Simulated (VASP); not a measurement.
# TePd (P6_3/mmc) in VASP: a series of runs

TePd is run at these levels: r2SCAN; tasks: single point.

Everything below comes from runs of VASP 6.6.1. Logs are shortened: lines on timing, memory, paths and dates and some standing lists are left out, and cuts for length are marked.

## (1) The cell of the first run

It takes space group P6_3/mmc (No. 194, hexagonal). Conventional cell: a = 4.207 Å, b = 4.207 Å, c = 5.747 Å, α = 90.00°, β = 90.00°, γ = 120.00°. Within 3.8 Å of Te (site symmetry -6m2) lie 6 Pd at 2.82 Å and 6 Te at 3.76 Å. Within 3.7 Å of Pd (site symmetry -3m) lie 6 Te at 2.82 Å and 2 Pd at 2.87 Å.

## (2) Single point, r2SCAN

File POSCAR:

```
TePd
1.0
    4.2067391606      0.0000000000      0.0000000000
   -2.1033695803      3.6431429001      0.0000000000
    0.0000000000      0.0000000000      5.7465388225
Te Pd
2 2
Direct
    0.3333333333      0.6666666667      0.2500000000
    0.6666666667      0.3333333333      0.7500000000
    0.0000000000      0.0000000000      0.0000000000
    0.0000000000      0.0000000000      0.5000000000
```

File INCAR.step1:

```
  PREC = Accurate
  ENCUT = 520
  ISMEAR = 1
  SIGMA = 0.05
  LREAL = False
  LASPH = True
  NELM = 80
  NBANDS = 24
  GGA = PE
  ALGO = Normal
  EDIFF = 1E-4
  LWAVE = True
  LCHARG = False
```

File INCAR.step2:

```
  PREC = Accurate
  ENCUT = 520
  EDIFF = 1E-7
  ISMEAR = 1
  SIGMA = 0.05
  LREAL = False
  LASPH = True
  NELM = 80
  ALGO = Normal
  ISIF = 2
  LWAVE = False
  LCHARG = False
  METAGGA = R2SCAN
  LMIXTAU = True
  NBANDS = 24
  ISTART = 1
```

File KPOINTS:

```
Automatic mesh
0
Gamma
  8 8 5
```

Potentials or basis: VASP PAW PBE potentials, release 64 (Te, Pd).

The run is started by

```bash
cat potpaw_PBE.64/Te/POTCAR potpaw_PBE.64/Pd/POTCAR > POTCAR
cp INCAR.step1 INCAR
mpirun -np 1 vasp_std > vasp.out
cp INCAR.step2 INCAR
mpirun -np 1 vasp_std > vasp.out
```

OUTCAR:

```text
PREC = Accurate
   ENCUT = 520
   EDIFF = 1E-7
   ISMEAR = 1
   LREAL = False
   LASPH = True
   NELM = 80
   ISIF = 2
   METAGGA = R2SCAN
   ISTART = 1

 ion  position               nearest neighbor table
   1  0.333  0.667  0.250-   3 2.82   4 2.82   3 2.82   4 2.82   3 2.82   4 2.82
   2  0.667  0.333  0.750-   3 2.82   4 2.82   3 2.82   4 2.82   3 2.82   4 2.82
   3  0.000  0.000  0.000-   1 2.82   2 2.82   2 2.82   1 2.82   2 2.82   1 2.82   4 2.87   4 2.87

   4  0.000  0.000  0.500-   1 2.82   2 2.82   2 2.82   1 2.82   2 2.82   1 2.82   3 2.87   3 2.87

  LATTYP: Found a hexagonal cell.
 ALAT       =     4.2067391606
 C/A-ratio  =     1.3660316466

  Lattice vectors:

 A1 = (   4.2067391606,   0.0000000000,   0.0000000000)
 A2 = (  -2.1033695803,   3.6431429001,   0.0000000000)
 A3 = (   0.0000000000,   0.0000000000,   5.7465388225)

Analysis of symmetry for initial positions (statically):
=====================================================================
 Subroutine PRICEL returns:
 Original cell was already a primitive cell.

 Routine SETGRP: Setting up the symmetry group for a
 hexagonal supercell.

 Subroutine GETGRP returns: Found 24 space group operations
 (whereof 12 operations were pure point group operations)
 out of a pool of 24 trial point group operations.

The static configuration has the point symmetry D_3d.
 The point group associated with its full space group is D_6h.

Analysis of symmetry for dynamics (positions and initial velocities):
=====================================================================
 Subroutine PRICEL returns:
 Original cell was already a primitive cell.

 Routine SETGRP: Setting up the symmetry group for a
 hexagonal supercell.

 Subroutine GETGRP returns: Found 24 space group operations
 (whereof 12 operations were pure point group operations)
 out of a pool of 24 trial point group operations.

The dynamic configuration has the point symmetry D_3d.
 The point group associated with its full space group is D_6h.

 Subroutine INISYM returns: Found 24 space group operations
 (whereof 12 operations are pure point group operations),
 and found     1 'primitive' translations

----------------------------------------------------------------------------------------

                                     Primitive cell

  volume of cell :      88.0700

  direct lattice vectors                    reciprocal lattice vectors
     4.206739161  0.000000000  0.000000000     0.237713812  0.137244136  0.000000000
    -2.103369580  3.643142900  0.000000000     0.000000000  0.274488272  0.000000000
     0.000000000  0.000000000  5.746538822     0.000000000  0.000000000  0.174017792

  length of vectors
     4.206739161  4.206739091  5.746538822     0.274488268  0.274488272  0.174017792

  position of ions in fractional coordinates (direct lattice)
     0.333333333  0.666666667  0.250000000
     0.666666667  0.333333333  0.750000000
     0.000000000  0.000000000  0.000000000
     0.000000000  0.000000000  0.500000000

  ion indices of the primitive-cell ions
   primitive index   ion index
                 1           1
                 2           2
                 3           3
                 4           4

----------------------------------------------------------------------------------------

 KPOINTS: Automatic mesh

Automatic generation of k-mesh.
 Grid dimensions read from file:
 generate k-points for:    8    8    5

 Generating k-lattice:

  Cartesian coordinates                     Fractional coordinates (reciprocal lattice)
     0.029714226  0.017155517  0.000000000     0.125000000  0.000000000  0.000000000
     0.000000000  0.034311034  0.000000000     0.000000000  0.125000000  0.000000000
     0.000000000  0.000000000  0.034803558     0.000000000  0.000000000  0.200000000

  Length of vectors
     0.034311033  0.034311034  0.034803558

  Shift w.r.t. Gamma in fractional coordinates (k-lattice)
     0.000000000  0.000000000  0.000000000

 Subroutine IBZKPT returns following result:
 ===========================================

 Found     30 irreducible k-points:

 Following reciprocal coordinates:
            Coordinates               Weight
  0.000000  0.000000  0.000000      1.000000
  0.125000  0.000000  0.000000      6.000000
  0.250000  0.000000  0.000000      6.000000
  0.375000  0.000000  0.000000      6.000000
  0.500000  0.000000  0.000000      3.000000
  0.125000  0.125000  0.000000      6.000000
[... 16 lines left out ...]
  0.250000  0.000000  0.400000     12.000000
  0.375000  0.000000  0.400000     12.000000
 [... further k-points ...]
   k-points           NKPTS =     30   k-points in BZ     NKDIM =     30   number of bands    NBANDS=     24
   number of dos      NEDOS =    301   number of ions     NIONS =      4
   total plane-waves  NPLWV =  49152
   dimension x,y,z NGX =    32 NGY =   32 NGZ =   48
   dimension x,y,z NGXF=    64 NGYF=   64 NGZF=   96
   ions per type =               2   2
   NGX,Y,Z   is equivalent  to a cutoff of  12.65, 12.65, 13.89 a.u.
   NGXF,Y,Z  is equivalent  to a cutoff of  25.29, 25.29, 27.77 a.u.
 SYSTEM =  unknown system
   PREC   = accura    normal or accurate (medium, high low for compatibility)
   ISTART =      1    job   : 0-new  1-cont  2-samecut
   ICHARG =      0    charge: 1-file 2-atom 10-const
   ISPIN  =      1    spin polarized calculation?
   LNONCOLLINEAR =      F non collinear calculations
   LSORBIT =      F    spin-orbit coupling
   LASPH  =      T    aspherical Exc in radial PAW
   ENCUT  =  520.0 eV  38.22 Ry    6.18 a.u.   7.82  7.82 10.68*2*pi/ulx,y,z
   NELM   =     80;   NELMIN=  2; NELMDL=  0     # of ELM steps
   EDIFF  = 0.1E-06   stopping-criterion for ELM
   LREAL  =      F    real-space projection
   EDIFFG = 0.1E-05   stopping-criterion for IOM
   NSW    =      0    number of steps for IOM
   IBRION =     -1    ionic relax: 0-MD 1-quasi-New 2-CG
   NFREE  =      0    steps in history (QN), initial steepest desc. (CG)
   ISIF   =      2    stress and relaxation
   ISYM   =      2    0-nonsym 1-usesym 2-fastsym
   POTIM  = 0.5000    time-step for ionic-motion
   TEBEG  =    0.0;   TEEND  =   0.0 temperature during run
   PSTRESS=    0.0 pullay stress
   NELECT =      32.0000    total number of electrons
   NUPDOWN=      -1.0000    fix difference up-down
   EMIN   =  10.00;   EMAX   =-10.00  energy-range for DOS
   EFERMI =   0.00;   METHOD = LEGACY
   ISMEAR =     1;   SIGMA  =   0.05  broadening in eV -4-tet -1-fermi 0-gaus
   EFERMI_NEDOS =   21; number of points for ismear=-14 and -15
   IALGO  =     38    algorithm
   IMIX   =      4    mixing-type and parameters
     AMIX     =   0.40;   BMIX     =  1.00
     AMIX_MAG =   1.60;   BMIX_MAG =  1.00
  volume/ion in A,a.u.               =      22.02       148.58
  Fermi-wavevector in a.u.,A,eV,Ry     =   1.168195  2.207569 18.567601  1.364680
  Thomas-Fermi vector in A             =   2.304685
   LORBIT       =      0    0 simple, 1 ext, 2 COOP (PROOUT), +10 PAW based schemes
   METAGGA = R2SCAN    functional components
   LHFCALC =     F    Hartree Fock is set to
   AEXX    =    0.0000 exact exchange contribution
   IVDW    =     0    specifies the selected vdW correction
   LEPSILON=     F    determine dielectric tensor
   LRPA    =     F    only Hartree local field effects (RPA)
 non-spin polarized calculation
 Methfessel and Paxton  Order N= 1 SIGMA  =   0.05
  energy-cutoff  :      520.00
  volume of cell :       88.07
 maximum number of plane-waves:      2388
 NGX is ok and might be reduce to    32
   NGX = 15   NGY = 15   NGZ = 21

 number of electron      31.9999993 magnetization

 Free energy of the ion-electron system (eV)
  ---------------------------------------------------
  ext. energy  EPLUGINS =         0.00000000
  ---------------------------------------------------
  free energy    TOTEN  =       -98.15420441 eV

  energy without entropy =      -98.15432584  energy(sigma->0) =      -98.15424489

 E-fermi :   8.5612     XC(G=0): -11.5645

 val. band max:        8.5595021614   @ k =   0.2500   0.2500   0.0000
 cond. band min:       8.6248943689   @ k =   0.1250   0.1250   0.4000
 fundamental gap:      0.0653922075
 Fermi energy:         8.5611978082

 k-point     1 :       0.0000    0.0000    0.0000
  band No.  band energies     occupation
      1      -5.1864      2.00000
      2      -2.8764      2.00000
      3       2.0296      2.00000
      4       3.0859      2.00000
      5       3.0859      2.00000
      6       4.1397      2.00000
[... 16 lines left out ...]
     23      16.9728      0.00000
     24      16.9728      0.00000

 k-point     2 :       0.1250    0.0000    0.0000
  band No.  band energies     occupation
      1      -5.0476      2.00000
      2      -2.9253      2.00000
      3       2.2245      2.00000
      4       3.1375      2.00000
      5       3.2246      2.00000
      6       4.0801      2.00000
[... 16 lines left out ...]
     23      15.4390      0.00000
     24      16.0507      0.00000

 k-point     3 :       0.2500    0.0000    0.0000
  band No.  band energies     occupation
      1      -4.6616      2.00000
      2      -3.0591      2.00000
      3       2.7745      2.00000
      4       3.2496      2.00000
      5       3.3890      2.00000
      6       3.6957      2.00000
[... 16 lines left out ...]
     23      15.2064      0.00000
     24      16.2406      0.00000

 k-point     4 :       0.3750    0.0000    0.0000
  band No.  band energies     occupation
      1      -4.1332      2.00000
      2      -3.2680      2.00000
      3       2.4117      2.00000
      4       3.3185      2.00000
      5       3.4822      2.00000
      6       4.1313      2.00000
[... 16 lines left out ...]
     23      16.6937      0.00000
     24      17.9527      0.00000

 k-point     5 :       0.5000    0.0000    0.0000
  band No.  band energies     occupation
      1      -3.7181      2.00000
      2      -3.5227      2.00000
      3       1.9611      2.00000
      4       3.3267      2.00000
      5       3.7511      2.00000
      6       4.2344      2.00000
[... 16 lines left out ...]
     23      18.0268      0.00000
     24      18.7589      0.00000

 k-point     6 :       0.1250    0.1250    0.0000
  band No.  band energies     occupation
      1      -4.7850      2.00000
      2      -3.0145      2.00000
      3       2.5989      2.00000
      4       3.1945      2.00000
      5       3.4863      2.00000
      6       3.8243      2.00000
[... 16 lines left out ...]
     23      15.5104      0.00000
     24      15.5389      0.00000
[... 379 lines left out ...]
 k-point    21 :       0.0000    0.0000    0.4000
  band No.  band energies     occupation
      1      -4.5956      2.00000
      2      -3.9354      2.00000
      3       3.6338      2.00000
      4       3.6338      2.00000
      5       3.7335      2.00000
      6       4.2624      2.00000
[... 16 lines left out ...]
     23      15.0753      0.00000
     24      15.0753      0.00000

 k-point    22 :       0.1250    0.0000    0.4000
  band No.  band energies     occupation
      1      -4.4851      2.00000
      2      -3.8682      2.00000
      3       3.1147      2.00000
      4       3.6601      2.00000
      5       3.7984      2.00000
      6       4.2423      2.00000
[... 16 lines left out ...]
     23      14.8936      0.00000
     24      15.3754      0.00000

 k-point    23 :       0.2500    0.0000    0.4000
  band No.  band energies     occupation
      1      -4.1903      2.00000
      2      -3.7056      2.00000
      3       2.7083      2.00000
      4       3.0770      2.00000
      5       3.7099      2.00000
      6       4.1966      2.00000
[... 16 lines left out ...]
     23      16.0502      0.00000
     24      16.3692      0.00000

 k-point    24 :       0.3750    0.0000    0.4000
  band No.  band energies     occupation
      1      -3.8297      2.00000
      2      -3.5583      2.00000
      3       2.3834      2.00000
      4       2.6114      2.00000
      5       3.7279      2.00000
      6       4.1721      2.00000
[... 16 lines left out ...]
     23      16.5017      0.00000
     24      17.8791      0.00000

 [... further k-points ...]
[... 5 lines left out ...]
  --------------------------------------------------------------------------------------
  -------------------------------------------------------------------------------------
  Total       -0.7439413     -0.7439413     -0.3047328      0.0000000      0.0000000      0.0000000
  in kB      -13.5338424    -13.5338418     -5.5437243      0.0000000      0.0000000      0.0000000
  external PRESSURE =     -10.8704695 kB  Pullay stress =       0.0000000 kB

 VOLUME and BASIS-vectors are now :
 -----------------------------------------------------------------------------
  energy-cutoff  :      520.00
  volume of cell :       88.07
      direct lattice vectors                 reciprocal lattice vectors
     4.206739161  0.000000000  0.000000000     0.237713812  0.137244136  0.000000000
    -2.103369580  3.643142900  0.000000000     0.000000000  0.274488272  0.000000000
     0.000000000  0.000000000  5.746538822     0.000000000  0.000000000  0.174017792

 POSITION                                       TOTAL-FORCE (eV/Angst)
 -----------------------------------------------------------------------------------
     -0.00000      2.42876      1.43663         0.000000     -0.000000      0.000000
      2.10337      1.21438      4.30990        -0.000000      0.000000      0.000000
      0.00000      0.00000      0.00000        -0.000000      0.000000      0.000000
      0.00000      0.00000      2.87327        -0.000000      0.000000      0.000000
 -----------------------------------------------------------------------------------
    total drift:                               -0.000000      0.000000      0.000000

  FREE ENERGIE OF THE ION-ELECTRON SYSTEM (eV)
  ---------------------------------------------------
  free  energy   TOTEN  =       -98.1542044101 eV

  energy  without entropy=      -98.1543258378  energy(sigma->0) =      -98.15424489
```

Wall time 3.8 min (1 thread of Intel Xeon Platinum 8488C (Sapphire Rapids), shared host); peak memory 0.25 GiB.

What came out:

- Free energy: -98.1542 eV
- Pressure: -1.1 GPa
- Band gap on the k mesh: zero (bands 16 and 17 overlap by 1.08 eV)

Caveat: the PAW data sets were made with another functional, which shifts forces and pressure a little; spin-orbit coupling is left out, which moves the levels of the heavy elements.

## (3) Single point, r2SCAN

This run uses another cell than the first one, of 22.44 Å³/atom.

File POSCAR:

```
TePd
1.0
    4.2335344000      0.0000000000      0.0000000000
   -2.1167672000      3.6663482576      0.0000000000
    0.0000000000      0.0000000000      5.7831419675
Te Pd
2 2
Direct
    0.3333333333      0.6666666667      0.2500000000
    0.6666666667      0.3333333333      0.7500000000
    0.0000000000      0.0000000000      0.0000000000
    0.0000000000      0.0000000000      0.5000000000
```

Edit INCAR.step1 of step 2 so:

```diff
@@ -6,3 +6,3 @@
   LASPH = True
-  NELM = 80
+  NELM = 100
   NBANDS = 24
```

Edit INCAR.step2 of step 2 so:

```diff
@@ -2,3 +2,3 @@
   ENCUT = 520
-  EDIFF = 1E-7
+  EDIFF = 1E-6
   ISMEAR = 1
@@ -7,3 +7,3 @@
   LASPH = True
-  NELM = 80
+  NELM = 100
   ALGO = Normal
```

File KPOINTS:

```
regular mesh
0
Gamma
  8 8 5
```

Potentials or basis: VASP PAW PBE potentials, release 64 (Te, Pd).

The run is started by

```bash
cat potpaw_PBE.64/Te/POTCAR potpaw_PBE.64/Pd/POTCAR > POTCAR
cp INCAR.step1 INCAR
mpirun -np 1 vasp_std > vasp.out
cp INCAR.step2 INCAR
mpirun -np 1 vasp_std > vasp.out
```

It took 3.1 min on 1 thread of Intel Xeon Platinum 8488C (Sapphire Rapids), shared host; peak memory 0.26 GiB.

Results (log left out):

```
Free energy            : -98.1334 eV
Pressure               : -2.9 GPa
Band gap on the k mesh : zero (bands 16 and 17 overlap by 1.04 eV)
```

Stress tensor (GPa, compression positive):
```
-3.18  0.00  0.00
 0.00 -3.18  0.00
 0.00  0.00 -2.30
```

Levels at points of the mesh, in eV from the Fermi level:
| k point | band 14 | band 15 | band 16 | band 17 | band 18 | band 19 |
| --- | --- | --- | --- | --- | --- | --- |
| (0.00, 0.00, 0.00) | -1.19 | -0.40 | 0.32 | 1.63 | 1.63 | 2.80 |
| (0.50, 0.00, 0.00) | -2.15 | -2.14 | -1.57 | 0.75 | 2.06 | 4.11 |

Caveat: the PAW data sets were made with another functional, which shifts forces and pressure a little; spin-orbit coupling is left out, which moves the levels of the heavy elements.
